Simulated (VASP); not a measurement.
Input of a VASP 6.6.1 run:

INCAR

```
SYSTEM = K2RbYF6
PREC     = Accurate       ! precision mode
ENCUT    = 520            ! plane-wave cutoff, eV
EDIFF    = 1E-7           ! SCF threshold, eV
ISMEAR   = 0              ! smearing method
SIGMA    = 0.05           ! smearing width, eV
LREAL    = .FALSE.        ! projectors in reciprocal space
LASPH    = .TRUE.         ! aspherical terms in the spheres
NELM     = 100            ! most SCF steps
ALGO     = Normal         ! electronic algorithm
ISIF     = 2              ! what is computed and relaxed
LWAVE    = .FALSE.        ! write WAVECAR
LCHARG   = .FALSE.        ! write CHGCAR
GGA      = PS             ! functional
NBANDS   = 51             ! bands
```

The input KPOINTS:

```
regular mesh
0
G
  4 4 4
  0 0 0
```

File POSCAR:

```
K2RbYF6
1.0
    0.0000000000      4.7497550500      4.9235876041
    4.7497550500      0.0000000000      4.9235876041
    4.7497550500      4.7497550500      0.0000000000
K Rb Y F
2 1 1 6
Direct
    0.8271653941      0.8271653941      0.6728346059
    0.3271653941      0.3271653941      0.1728346059
    0.5064975053      0.5064975053      0.4935024947
   -0.0103199040     -0.0103199040      0.0103199040
    0.7359030446      0.1875808600      0.2640969554
    0.2081325667      0.2081325667      0.7918674333
    0.1875808600      0.7359030446      0.8124191400
    0.1875808600      0.7359030446      0.2640969554
    0.7359030446      0.1875808600      0.8124191400
    0.7698487260      0.7698487260      0.2301512740
```

Potentials or basis: VASP PAW PBE potentials, release 64 (K_sv, Rb_sv, Y_sv, F).

Command:

```console
$ cat potpaw_PBE.64/K_sv/POTCAR potpaw_PBE.64/Rb_sv/POTCAR potpaw_PBE.64/Y_sv/POTCAR potpaw_PBE.64/F/POTCAR > POTCAR
$ mpirun -np 1 vasp_std > vasp.out
```

(1) Predict the largest force.

(2) Predict the band gap on the k mesh.

## Answers

(1) 0.015 eV/Å.

(2) 5.56 eV.

Caveat: the cell differs from its parent crystal (then relaxed in part); the PAW data sets were made with another functional, which shifts forces and pressure a little.

Time and hardware: the PBEsol single point behind this (10 atoms in its input) took 2.5 min on one MPI rank of Intel Xeon 6975P-C (Granite Rapids). The host was shared with other jobs, which can slow a run.
